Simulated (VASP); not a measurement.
# ZrGeSe (P4/nmm) in VASP: notebook

Runs on ZrGeSe. Level: PBEsol. Tasks: single point.

Everything below comes from runs of VASP 6.6.1. Logs are shortened: lines on timing, memory, paths and dates and some standing lists are left out, and cuts for length are marked.

## 1. The cell of the first run

Symmetry: P4/nmm, No. 129, tetragonal system. The conventional cell has a = 3.715 Å, b = 3.715 Å, c = 8.359 Å, α = 90.00°, β = 90.00°, γ = 90.00°. Within 3.8 Å of Zr (site symmetry 4mm) lie 5 Se at 2.80 to 3.00 Å and 4 Ge at 2.87 Å and 4 Zr at 3.71 Å. Within 3.5 Å of Ge (site symmetry -4m2) lie 4 Ge at 2.63 Å and 4 Zr at 2.87 Å. Se (site symmetry 4mm) has 5 Zr at 2.80 to 3.00 Å and 8 Se at 3.32 to 3.71 Å and 4 Ge at 3.67 Å within 3.8 Å.

## 2. Single point, PBEsol (19.23 Å³/atom)

The input, INCAR:

```
PREC = Accurate
ENCUT = 520
EDIFF = 1E-6
ISMEAR = 0
SIGMA = 0.1
LREAL = F
LASPH = T
NELM = 80
ALGO = Normal
ISIF = 2
LWAVE = F
LCHARG = F
GGA = PS
NBANDS = 41
```

The input, KPOINTS:

```
Automatic mesh
0
Gamma
  10 10 6
```

The input, POSCAR:

```
ZrGeSe
1.0
    3.7149305662      0.0000000000      0.0000000000
    0.0000000000      3.7149305662      0.0000000000
    0.0000000000      0.0000000000      8.3593997649
Zr Ge Se
2 2 2
Direct
    0.0000000000      0.5000000000      0.2620764258
    0.5000000000      0.0000000000      0.7379235742
    0.0000000000      0.0000000000      0.0000000000
    0.5000000000      0.5000000000      0.0000000000
    0.0000000000      0.5000000000      0.6211364260
    0.5000000000      0.0000000000      0.3788635740
```

Potentials or basis: VASP PAW PBE potentials, release 64 (Zr_sv, Ge_d, Se).

The run is started by

```sh
> cat potpaw_PBE.64/Zr_sv/POTCAR potpaw_PBE.64/Ge_d/POTCAR potpaw_PBE.64/Se/POTCAR > POTCAR
> mpirun -np 1 vasp_std > vasp.out
```

OUTCAR:

```text
PREC = Accurate
   ENCUT = 520
   EDIFF = 1E-6
   ISMEAR = 0
   LREAL = F
   LASPH = T
   NELM = 80
   ISIF = 2
   GGA = PS

 ion  position               nearest neighbor table
   1  0.000  0.500  0.262-   6 2.80   6 2.80   6 2.80   6 2.80   4 2.87   4 2.87   3 2.87   3 2.87
                             5 3.00
   2  0.500  0.000  0.738-   5 2.80   5 2.80   5 2.80   5 2.80   4 2.87   3 2.87   3 2.87   4 2.87
                             6 3.00
   3  0.000  0.000  0.000-   4 2.63   4 2.63   4 2.63   4 2.63   2 2.87   2 2.87   1 2.87   1 2.87

   4  0.500  0.500  0.000-   3 2.63   3 2.63   3 2.63   3 2.63   2 2.87   1 2.87   1 2.87   2 2.87

   5  0.000  0.500  0.621-   2 2.80   2 2.80   2 2.80   2 2.80   1 3.00
   6  0.500  0.000  0.379-   1 2.80   1 2.80   1 2.80   1 2.80   2 3.00

  LATTYP: Found a simple tetragonal cell.
 ALAT       =     3.7149305662
 C/A-ratio  =     2.2502169599

  Lattice vectors:

 A1 = (   3.7149305662,   0.0000000000,   0.0000000000)
 A2 = (   0.0000000000,   3.7149305662,   0.0000000000)
 A3 = (   0.0000000000,   0.0000000000,   8.3593997649)

Analysis of symmetry for initial positions (statically):
=====================================================================
 Subroutine PRICEL returns:
 Original cell was already a primitive cell.

 Routine SETGRP: Setting up the symmetry group for a
 simple tetragonal supercell.

 Subroutine GETGRP returns: Found 16 space group operations
 (whereof  8 operations were pure point group operations)
 out of a pool of 16 trial point group operations.

The static configuration has the point symmetry D_2d.
 The point group associated with its full space group is D_4h.

Analysis of symmetry for dynamics (positions and initial velocities):
=====================================================================
 Subroutine PRICEL returns:
 Original cell was already a primitive cell.

 Routine SETGRP: Setting up the symmetry group for a
 simple tetragonal supercell.

 Subroutine GETGRP returns: Found 16 space group operations
 (whereof  8 operations were pure point group operations)
 out of a pool of 16 trial point group operations.

The dynamic configuration has the point symmetry D_2d.
 The point group associated with its full space group is D_4h.

 Subroutine INISYM returns: Found 16 space group operations
 (whereof  8 operations are pure point group operations),
 and found     1 'primitive' translations

----------------------------------------------------------------------------------------

                                     Primitive cell

  volume of cell :     115.3656

  direct lattice vectors                    reciprocal lattice vectors
     3.714930566  0.000000000  0.000000000     0.269184035  0.000000000  0.000000000
     0.000000000  3.714930566  0.000000000     0.000000000  0.269184035  0.000000000
     0.000000000  0.000000000  8.359399765     0.000000000  0.000000000  0.119625814

  length of vectors
     3.714930566  3.714930566  8.359399765     0.269184035  0.269184035  0.119625814

  position of ions in fractional coordinates (direct lattice)
     0.000000000  0.500000000  0.262076426
     0.500000000  0.000000000  0.737923574
     0.000000000  0.000000000  0.000000000
     0.500000000  0.500000000  0.000000000
     0.000000000  0.500000000  0.621136426
     0.500000000  0.000000000  0.378863574

  ion indices of the primitive-cell ions
   primitive index   ion index
                 1           1
                 2           2
                 3           3
                 4           4
                 5           5
                 6           6

----------------------------------------------------------------------------------------

 KPOINTS: Automatic mesh

Automatic generation of k-mesh.
 Grid dimensions read from file:
 generate k-points for:   10   10    6

 Generating k-lattice:

  Cartesian coordinates                     Fractional coordinates (reciprocal lattice)
     0.026918404  0.000000000  0.000000000     0.100000000  0.000000000  0.000000000
     0.000000000  0.026918404  0.000000000     0.000000000  0.100000000  0.000000000
     0.000000000  0.000000000  0.019937636     0.000000000  0.000000000  0.166666667

  Length of vectors
     0.026918404  0.026918404  0.019937636

  Shift w.r.t. Gamma in fractional coordinates (k-lattice)
     0.000000000  0.000000000  0.000000000

 Subroutine IBZKPT returns following result:
 ===========================================

 Found     84 irreducible k-points:

 Following reciprocal coordinates:
            Coordinates               Weight
  0.000000  0.000000  0.000000      1.000000
  0.100000  0.000000  0.000000      4.000000
  0.200000  0.000000  0.000000      4.000000
  0.300000  0.000000  0.000000      4.000000
  0.400000  0.000000  0.000000      4.000000
  0.500000  0.000000  0.000000      2.000000
[... 16 lines left out ...]
  0.100000  0.000000  0.166667      8.000000
  0.200000  0.000000  0.166667      8.000000
 [... further k-points ...]
   k-points           NKPTS =     84   k-points in BZ     NKDIM =     84   number of bands    NBANDS=     41
   number of dos      NEDOS =    301   number of ions     NIONS =      6
   total plane-waves  NPLWV =  50176
   dimension x,y,z NGX =    28 NGY =   28 NGZ =   64
   dimension x,y,z NGXF=    56 NGYF=   56 NGZF=  128
   ions per type =               2   2   2
   NGX,Y,Z   is equivalent  to a cutoff of  12.53, 12.53, 12.73 a.u.
   NGXF,Y,Z  is equivalent  to a cutoff of  25.06, 25.06, 25.46 a.u.
 SYSTEM =  unknown system
   PREC   = accura    normal or accurate (medium, high low for compatibility)
   ISTART =      0    job   : 0-new  1-cont  2-samecut
   ICHARG =      2    charge: 1-file 2-atom 10-const
   ISPIN  =      1    spin polarized calculation?
   LNONCOLLINEAR =      F non collinear calculations
   LSORBIT =      F    spin-orbit coupling
   LASPH  =      T    aspherical Exc in radial PAW
   ENCUT  =  520.0 eV  38.22 Ry    6.18 a.u.   6.91  6.91 15.54*2*pi/ulx,y,z
   NELM   =     80;   NELMIN=  2; NELMDL= -5     # of ELM steps
   EDIFF  = 0.1E-05   stopping-criterion for ELM
   LREAL  =      F    real-space projection
   EDIFFG = 0.1E-04   stopping-criterion for IOM
   NSW    =      0    number of steps for IOM
   IBRION =     -1    ionic relax: 0-MD 1-quasi-New 2-CG
   NFREE  =      0    steps in history (QN), initial steepest desc. (CG)
   ISIF   =      2    stress and relaxation
   ISYM   =      2    0-nonsym 1-usesym 2-fastsym
   POTIM  = 0.5000    time-step for ionic-motion
   TEBEG  =    0.0;   TEEND  =   0.0 temperature during run
   PSTRESS=    0.0 pullay stress
   NELECT =      64.0000    total number of electrons
   NUPDOWN=      -1.0000    fix difference up-down
   EMIN   =  10.00;   EMAX   =-10.00  energy-range for DOS
   EFERMI =   0.00;   METHOD = LEGACY
   ISMEAR =     0;   SIGMA  =   0.10  broadening in eV -4-tet -1-fermi 0-gaus
   EFERMI_NEDOS =   21; number of points for ismear=-14 and -15
   IALGO  =     38    algorithm
   IMIX   =      4    mixing-type and parameters
     AMIX     =   0.40;   BMIX     =  1.00
     AMIX_MAG =   1.60;   BMIX_MAG =  1.00
  volume/ion in A,a.u.               =      19.23       129.75
  Fermi-wavevector in a.u.,A,eV,Ry     =   1.345166  2.541996 24.619368  1.809472
  Thomas-Fermi vector in A             =   2.473101
   LORBIT       =      0    0 simple, 1 ext, 2 COOP (PROOUT), +10 PAW based schemes
   GGA     = PS    functional components
   LHFCALC =     F    Hartree Fock is set to
   AEXX    =    0.0000 exact exchange contribution
   IVDW    =     0    specifies the selected vdW correction
   LEPSILON=     F    determine dielectric tensor
   LRPA    =     F    only Hartree local field effects (RPA)
 non-spin polarized calculation
 Gauss-broadening in eV      SIGMA  =   0.10
  energy-cutoff  :      520.00
  volume of cell :      115.37
 maximum number of plane-waves:      3140
 NGX is ok and might be reduce to    28
   NGX = 13   NGY = 13   NGZ = 31

 number of electron      64.0000015 magnetization

 Free energy of the ion-electron system (eV)
  ---------------------------------------------------
  ext. energy  EPLUGINS =         0.00000000
  ---------------------------------------------------
  free energy    TOTEN  =       -42.52881314 eV

  energy without entropy =      -42.52212509  energy(sigma->0) =      -42.52546912

 E-fermi :   8.3656     XC(G=0): -11.3999

 val. band max:        8.3430679286   @ k =   0.2000   0.2000   0.0000
 cond. band min:       8.3737710166   @ k =   0.3000   0.1000   0.0000
 fundamental gap:      0.0307030880
 Fermi energy:         8.3656330500

 k-point     1 :       0.0000    0.0000    0.0000
  band No.  band energies     occupation
      1     -41.2745      2.00000
      2     -41.2737      2.00000
      3     -19.3699      2.00000
      4     -19.3374      2.00000
      5     -19.3050      2.00000
      6     -19.3050      2.00000
[... 33 lines left out ...]
     40      12.0841      0.00000
     41      12.0864      0.00000

 k-point     2 :       0.1000    0.0000    0.0000
  band No.  band energies     occupation
      1     -41.2737      2.00000
      2     -41.2729      2.00000
      3     -19.3677      2.00000
      4     -19.3366      2.00000
      5     -19.3202      2.00000
      6     -19.3198      2.00000
[... 33 lines left out ...]
     40      11.6325      0.00000
     41      12.1116      0.00000

 k-point     3 :       0.2000    0.0000    0.0000
  band No.  band energies     occupation
      1     -41.2716      2.00000
      2     -41.2710      2.00000
      3     -19.3680      2.00000
      4     -19.3604      2.00000
      5     -19.3527      2.00000
      6     -19.3341      2.00000
[... 875 lines left out ...]
      2     -41.2730      2.00000
      3     -19.3660      2.00000
      4     -19.3383      2.00000
      5     -19.3213      2.00000
      6     -19.3187      2.00000
[... 33 lines left out ...]
     40      11.7448      0.00000
     41      11.9956      0.00000

 k-point    24 :       0.2000    0.0000    0.1667
  band No.  band energies     occupation
      1     -41.2716      2.00000
      2     -41.2710      2.00000
      3     -19.3675      2.00000
      4     -19.3609      2.00000
      5     -19.3514      2.00000
      6     -19.3353      2.00000
[... 33 lines left out ...]
     40      11.5979      0.00000
     41      11.9585      0.00000

 [... further k-points ...]

------------------------ aborting loop because EDIFF is reached ----------------------------------------

  FORCE on cell =-STRESS in cart. coord.  units (eV):
  Direction    XX          YY          ZZ          XY          YZ          ZX
  --------------------------------------------------------------------------------------
  -------------------------------------------------------------------------------------
  Total       -2.2254698     -2.2254698     -2.1541987      0.0000000      0.0000000     -0.0000000
  in kB      -30.9069246    -30.9069246    -29.9171242      0.0000000      0.0000000     -0.0000000
  external PRESSURE =     -30.5769911 kB  Pullay stress =       0.0000000 kB

 VOLUME and BASIS-vectors are now :
 -----------------------------------------------------------------------------
  energy-cutoff  :      520.00
  volume of cell :      115.37
      direct lattice vectors                 reciprocal lattice vectors
     3.714930566  0.000000000  0.000000000     0.269184035  0.000000000  0.000000000
     0.000000000  3.714930566  0.000000000     0.000000000  0.269184035  0.000000000
     0.000000000  0.000000000  8.359399765     0.000000000  0.000000000  0.119625814

 POSITION                                       TOTAL-FORCE (eV/Angst)
 -----------------------------------------------------------------------------------
      0.00000      1.85747      2.19080         0.000000      0.000000      0.000405
      1.85747      0.00000      6.16860         0.000000      0.000000     -0.000405
      0.00000      0.00000      0.00000        -0.000000      0.000000      0.000000
      1.85747      1.85747      0.00000         0.000000     -0.000000      0.000000
      0.00000      1.85747      5.19233         0.000000     -0.000000     -0.006204
      1.85747      0.00000      3.16707         0.000000      0.000000      0.006204
 -----------------------------------------------------------------------------------
    total drift:                                0.000000      0.000000      0.000000

  FREE ENERGIE OF THE ION-ELECTRON SYSTEM (eV)
  ---------------------------------------------------
  free  energy   TOTEN  =       -42.5288131374 eV

  energy  without entropy=      -42.5221250948  energy(sigma->0) =      -42.52546912
```

Wall time 2.7 min (1 thread of Intel Xeon 6975P-C (Granite Rapids), shared host); peak memory 0.46 GiB.

Results:

| Quantity | Value |
| --- | --- |
| Free energy | -42.5288 eV |
| Pressure | -3.1 GPa |
| Largest force | 0.006 eV/Å |
| Band gap on the k mesh | zero (bands 32 and 33 overlap by 0.55 eV) |

Forces in eV/Å, atoms in the order of the input:
```
Zr   0.000  0.000  0.000
Zr   0.000  0.000  0.000
Ge   0.000  0.000  0.000
Ge   0.000  0.000  0.000
Se   0.000  0.000 -0.006
Se   0.000  0.000  0.006
```

Caveat: the cell stands under tension; the PAW data sets were made with another functional, which shifts forces and pressure a little.

## 3. Single point, PBEsol (19.79 Å³/atom)

This run uses another cell than the first one, of 19.79 Å³/atom.

The input, INCAR:

```
SYSTEM = ZrGeSe
PREC = Accurate
ENCUT = 520
EDIFF = 1E-6
ISMEAR = 0
SIGMA = 0.1
LREAL = .False.
LASPH = .True.
NELM = 80
ALGO = Normal
ISIF = 2
LWAVE = .False.
LCHARG = .False.
GGA = PS
NBANDS = 41
```

The input, KPOINTS:

```
Automatic mesh
0
Gamma
  10 10 6
  0 0 0
```

The input, POSCAR:

```
ZrGeSe
1.0
    3.7411528950      0.0000000000      0.0000000000
    0.0000000000      3.7411528950      0.0000000000
    0.0000000000      0.0000000000      8.4827022317
Zr Ge Se
2 2 2
Direct
    0.0000000000      0.5000000000      0.2601877151
    0.5000000000      0.0000000000      0.7398122849
    0.0000000000      0.0000000000      0.0000000000
    0.5000000000      0.5000000000      0.0000000000
    0.0000000000      0.5000000000      0.6230671745
    0.5000000000      0.0000000000      0.3769328255
```

Potentials or basis: VASP PAW PBE potentials, release 64 (Zr_sv, Ge_d, Se).

The run is started by

```sh
> cat potpaw_PBE.64/Zr_sv/POTCAR potpaw_PBE.64/Ge_d/POTCAR potpaw_PBE.64/Se/POTCAR > POTCAR
> mpirun -np 1 vasp_std > vasp.out
```

It took 2.4 min on 1 thread of Intel Xeon 6975P-C (Granite Rapids), shared host; peak memory 0.47 GiB.

Results (log left out):

```
Free energy            : -42.4367 eV
Pressure               : -5.7 GPa
Largest force          : 0.005 eV/Å
Band gap on the k mesh : zero (bands 32 and 33 overlap by 0.55 eV)
```

Forces on the atoms (eV/Å):
```
Zr   0.000  0.000 -0.004
Zr   0.000  0.000  0.004
Ge   0.000  0.000  0.000
Ge   0.000  0.000  0.000
Se   0.000  0.000 -0.005
Se   0.000  0.000  0.005
```

Levels at points of the mesh, in eV from the Fermi level:
| k point | band 30 | band 31 | band 32 | band 33 | band 34 | band 35 |
| --- | --- | --- | --- | --- | --- | --- |
| (0.00, 0.00, 0.00) | -1.80 | -1.80 | -0.93 | -0.33 | 0.25 | 1.06 |
| (0.50, 0.00, 0.00) | -1.84 | -0.57 | -0.57 | 0.43 | 0.43 | 1.75 |
| (0.50, 0.50, 0.00) | -3.66 | -2.18 | -2.18 | 2.46 | 2.46 | 2.52 |
| (0.00, 0.00, 0.50) | -2.30 | -1.72 | -1.72 | -0.01 | 0.69 | 1.09 |
| (0.50, 0.00, 0.50) | -1.65 | -0.35 | -0.35 | 0.60 | 0.60 | 1.79 |
| (0.50, 0.50, 0.50) | -3.29 | -2.18 | -2.18 | 1.16 | 1.16 | 2.52 |

Caveat: the cell stands under tension; the PAW data sets were made with another functional, which shifts forces and pressure a little.
